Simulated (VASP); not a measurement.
# TaRu (P4/mmm) in VASP: notebook, part 2 of 3

VASP 6.6.1. The steps go on from the part before.

### Step 3. Single point, PBEsol, collinear spin, ferromagnetic start (15.48 Å³/atom)

File INCAR:

```
SYSTEM = TaRu
PREC = Accurate
ENCUT = 520
EDIFF = 1E-6
ISMEAR = 0
SIGMA = 0.15
LREAL = .False.
LASPH = .True.
NELM = 150
ALGO = Fast
ISIF = 2
LWAVE = .False.
LCHARG = .False.
ISPIN = 2
MAGMOM = 0 0.45
LORBIT = 11
NUPDOWN = 0.45
LMAXMIX = 4
GGA = PS
NBANDS = 24
```

File KPOINTS:

```
Automatic mesh
0
Gamma
  16 16 14
  0 0 0
```

File POSCAR:

```
TaRu
1.0
    3.0234565505      0.0000000000      0.0000000000
    0.0000000000      3.0234565505      0.0000000000
    0.0000000000      0.0000000000      3.3872292745
Ta Ru
1 1
Direct
    0.5000000000      0.5000000000      0.5000000000
    0.0000000000      0.0000000000      0.0000000000
```

Potentials or basis: VASP PAW PBE potentials, release 64 (Ta_pv, Ru_pv).

Run with:

```sh
> cat potpaw_PBE.64/Ta_pv/POTCAR potpaw_PBE.64/Ru_pv/POTCAR > POTCAR
> mpirun -np 1 vasp_std > vasp.out
```

OUTCAR:

```text
SYSTEM = TaRu
   PREC = Accurate
   ENCUT = 520
   EDIFF = 1E-6
   ISMEAR = 0
   LREAL = .False.
   LASPH = .True.
   NELM = 150
   ISIF = 2
   ISPIN = 2
   LORBIT = 11
   NUPDOWN = 0.45
   GGA = PS

 ion  position               nearest neighbor table
   1  0.500  0.500  0.500-   2 2.73   2 2.73   2 2.73   2 2.73   2 2.73   2 2.73   2 2.73   2 2.73

   2  0.000  0.000  0.000-   1 2.73   1 2.73   1 2.73   1 2.73   1 2.73   1 2.73   1 2.73   1 2.73

  LATTYP: Found a simple tetragonal cell.
 ALAT       =     3.0234565505
 C/A-ratio  =     1.1203168354

  Lattice vectors:

 A1 = (   3.0234565505,   0.0000000000,   0.0000000000)
 A2 = (   0.0000000000,   3.0234565505,   0.0000000000)
 A3 = (   0.0000000000,   0.0000000000,   3.3872292745)

Analysis of symmetry for initial positions (statically):
=====================================================================
 Subroutine PRICEL returns:
 Original cell was already a primitive cell.

 Routine SETGRP: Setting up the symmetry group for a
 simple tetragonal supercell.

 Subroutine GETGRP returns: Found 16 space group operations
 (whereof 16 operations were pure point group operations)
 out of a pool of 16 trial point group operations.

The static configuration has the point symmetry D_4h.

Analysis of symmetry for dynamics (positions and initial velocities):
=====================================================================
 Subroutine PRICEL returns:
 Original cell was already a primitive cell.

 Routine SETGRP: Setting up the symmetry group for a
 simple tetragonal supercell.

 Subroutine GETGRP returns: Found 16 space group operations
 (whereof 16 operations were pure point group operations)
 out of a pool of 16 trial point group operations.

The dynamic configuration has the point symmetry D_4h.

Analysis of structural, dynamic, and magnetic symmetry:
=====================================================================
 Subroutine PRICEL returns:
 Original cell was already a primitive cell.

 Routine SETGRP: Setting up the symmetry group for a
 simple tetragonal supercell.

 Subroutine GETGRP returns: Found 16 space group operations
 (whereof 16 operations were pure point group operations)
 out of a pool of 16 trial point group operations.

The overall configuration has the point symmetry D_4h.

 Subroutine INISYM returns: Found 16 space group operations
 (whereof 16 operations are pure point group operations),
 and found     1 'primitive' translations

----------------------------------------------------------------------------------------

                                     Primitive cell

  volume of cell :      30.9636

  direct lattice vectors                    reciprocal lattice vectors
     3.023456551  0.000000000  0.000000000     0.330747270  0.000000000  0.000000000
     0.000000000  3.023456551  0.000000000     0.000000000  0.330747270  0.000000000
     0.000000000  0.000000000  3.387229275     0.000000000  0.000000000  0.295226546

  length of vectors
     3.023456551  3.023456551  3.387229275     0.330747270  0.330747270  0.295226546

  position of ions in fractional coordinates (direct lattice)
     0.500000000  0.500000000  0.500000000
     0.000000000  0.000000000  0.000000000

  ion indices of the primitive-cell ions
   primitive index   ion index
                 1           1
                 2           2

[... 66 lines left out ...]
   LNONCOLLINEAR =      F non collinear calculations
   LSORBIT =      F    spin-orbit coupling
   LASPH  =      T    aspherical Exc in radial PAW
   ENCUT  =  520.0 eV  38.22 Ry    6.18 a.u.   5.62  5.62  6.30*2*pi/ulx,y,z
   NELM   =    150;   NELMIN=  2; NELMDL= -5     # of ELM steps
   EDIFF  = 0.1E-05   stopping-criterion for ELM
   LREAL  =      F    real-space projection
   EDIFFG = 0.1E-04   stopping-criterion for IOM
   NSW    =      0    number of steps for IOM
   IBRION =     -1    ionic relax: 0-MD 1-quasi-New 2-CG
   NFREE  =      0    steps in history (QN), initial steepest desc. (CG)
   ISIF   =      2    stress and relaxation
   ISYM   =      2    0-nonsym 1-usesym 2-fastsym
   POTIM  = 0.5000    time-step for ionic-motion
   TEBEG  =    0.0;   TEEND  =   0.0 temperature during run
   PSTRESS=    0.0 pullay stress
   NELECT =      25.0000    total number of electrons
   NUPDOWN=       0.4500    fix difference up-down
   EMIN   =  10.00;   EMAX   =-10.00  energy-range for DOS
   EFERMI =   0.00;   METHOD = LEGACY
   ISMEAR =     0;   SIGMA  =   0.15  broadening in eV -4-tet -1-fermi 0-gaus
   EFERMI_NEDOS =   21; number of points for ismear=-14 and -15
   IALGO  =     68    algorithm
   IMIX   =      4    mixing-type and parameters
     AMIX     =   0.40;   BMIX     =  1.00
     AMIX_MAG =   1.60;   BMIX_MAG =  1.00
  volume/ion in A,a.u.               =      15.48       104.48
  Fermi-wavevector in a.u.,A,eV,Ry     =   1.524418  2.880733 31.617914  2.323851
  Thomas-Fermi vector in A             =   2.632728
   LORBIT       =     11    0 simple, 1 ext, 2 COOP (PROOUT), +10 PAW based schemes
   GGA     = PS    functional components
   LHFCALC =     F    Hartree Fock is set to
   AEXX    =    0.0000 exact exchange contribution
   IVDW    =     0    specifies the selected vdW correction
   LEPSILON=     F    determine dielectric tensor
   LRPA    =     F    only Hartree local field effects (RPA)
 spin polarized calculation
 RMM-DIIS sequential band-by-band and
 Gauss-broadening in eV      SIGMA  =   0.15
  energy-cutoff  :      520.00
  volume of cell :       30.96
 maximum number of plane-waves:       851
 NGX is ok and might be reduce to    24
   NGX = 11   NGY = 11   NGZ = 13

 number of electron      25.0000001 magnetization       0.4500000

 Free energy of the ion-electron system (eV)
  ---------------------------------------------------
  ext. energy  EPLUGINS =         0.00000000
  ---------------------------------------------------
  free energy    TOTEN  =       -23.27473907 eV

  energy without entropy =      -23.25268957  energy(sigma->0) =      -23.26371432

 E-fermi :   9.2551     XC(G=0): -13.5135

 val. band max:        9.5546843496   @ k =   0.5000   0.1875   0.2857
 cond. band min:       9.2566569893   @ k =   0.3750   0.3125   0.4286
 fundamental gap:     -0.2980273604
 Fermi energy:         9.5608884546

 spin component 1

 k-point     1 :       0.0000    0.0000    0.0000
  band No.  band energies     occupation
      1     -33.5835      1.00000
      2     -33.4925      1.00000
      3     -33.4925      1.00000
      4     -25.3550      1.00000
      5     -25.1983      1.00000
      6     -25.1983      1.00000
[... 637 lines left out ...]
     23      25.1059      0.00000
     24      25.9087      0.00000

 [... further k-points ...]

 spin component 2

 k-point     1 :       0.0000    0.0000    0.0000
  band No.  band energies     occupation
      1     -33.4182      1.00000
      2     -33.3575      1.00000
      3     -33.3575      1.00000
      4     -25.2569      1.00000
      5     -25.0938      1.00000
      6     -25.0938      1.00000
[... 637 lines left out ...]
     23      25.2522      0.00000
     24      26.0327      0.00000

 [... further k-points ...]

------------------------ aborting loop because EDIFF is reached ----------------------------------------

  FORCE on cell =-STRESS in cart. coord.  units (eV):
  Direction    XX          YY          ZZ          XY          YZ          ZX
  --------------------------------------------------------------------------------------
  -------------------------------------------------------------------------------------
  Total        0.1065851      0.1065851      0.0538656      0.0000000      0.0000000      0.0000000
  in kB        5.5151232      5.5151232      2.7872144      0.0000000      0.0000000      0.0000000
  external PRESSURE =       4.6058203 kB  Pullay stress =       0.0000000 kB

 VOLUME and BASIS-vectors are now :
 -----------------------------------------------------------------------------
  energy-cutoff  :      520.00
  volume of cell :       30.96
      direct lattice vectors                 reciprocal lattice vectors
     3.023456551  0.000000000  0.000000000     0.330747270  0.000000000  0.000000000
     0.000000000  3.023456551  0.000000000     0.000000000  0.330747270  0.000000000
     0.000000000  0.000000000  3.387229275     0.000000000  0.000000000  0.295226546

 POSITION                                       TOTAL-FORCE (eV/Angst)
 -----------------------------------------------------------------------------------
      1.51173      1.51173      1.69361         0.000000      0.000000      0.000000
      0.00000      0.00000      0.00000         0.000000      0.000000      0.000000
 -----------------------------------------------------------------------------------
    total drift:                                0.000000      0.000000     -0.000000

  FREE ENERGIE OF THE ION-ELECTRON SYSTEM (eV)
  ---------------------------------------------------
  free  energy   TOTEN  =       -23.2747390701 eV

  energy  without entropy=      -23.2526895742  energy(sigma->0) =      -23.26371432

 total charge

# of ion       s       p       d       tot
------------------------------------------
    1        0.385   6.222   2.275   8.882
    2        0.408   6.288   6.077  12.773
--------------------------------------------------
tot          0.794  12.509   8.353  21.655

 magnetization (x)

# of ion       s       p       d       tot
------------------------------------------
    1        0.003   0.008   0.160   0.172
    2        0.006   0.015   0.178   0.199
--------------------------------------------------
tot          0.009   0.023   0.339   0.371
```

stdout:

```text
POSCAR found type information on POSCAR TaRu
 POSCAR found :  2 types and       2 ions
 scaLAPACK will be used
 -----------------------------------------------------------------------------
|                                                                             |
|                                                                             |
|     You enforced a specific xc type in the INCAR file but a different       |
|     I HOPE YOU KNOW WHAT YOU ARE DOING!                                     |
|                                                                             |
 -----------------------------------------------------------------------------

 LDA part: xc-table for (Slater+PW92), standard interpolation
 POSCAR, INCAR and KPOINTS ok, starting setup
 FFT: planning ... GRIDC
 FFT: planning ... GRID_SOFT
 FFT: planning ... GRID
 WAVECAR not read
 entering main loop
WARNING in EDDRMM: call to ZHEGV failed, returncode =   8  4     21
WARNING in EDDRMM: call to ZHEGV failed, returncode =   6  3     24
WARNING in EDDRMM: call to ZHEGV failed, returncode =   6  3     20
WARNING in EDDRMM: call to ZHEGV failed, returncode =   6  3     22
```

Run time: 3.3 min. Hardware: 1 thread of AMD EPYC 9R45 (Zen 5), shared host; peak memory 0.45 GiB.

Results:

```
Free energy                                           : -23.2747 eV
Pressure                                              : 0.5 GPa
Net moment                                            : 0.45 μB per cell
Site moments                                          : Ta +0.17; Ru +0.20 μB
Valence electrons inside the program's atomic spheres : Ta 8.88; Ru 12.77
```

Stress tensor (GPa, compression positive):
```
0.55 0.00 0.00
0.00 0.55 0.00
0.00 0.00 0.28
```

Caveat: the PAW data sets were made with another functional, which shifts forces and pressure a little; spin-orbit coupling is left out, which moves the levels of the heavy elements; the total moment is fixed, so each spin has its own Fermi level.

(Part 2 of 3 ends here.)
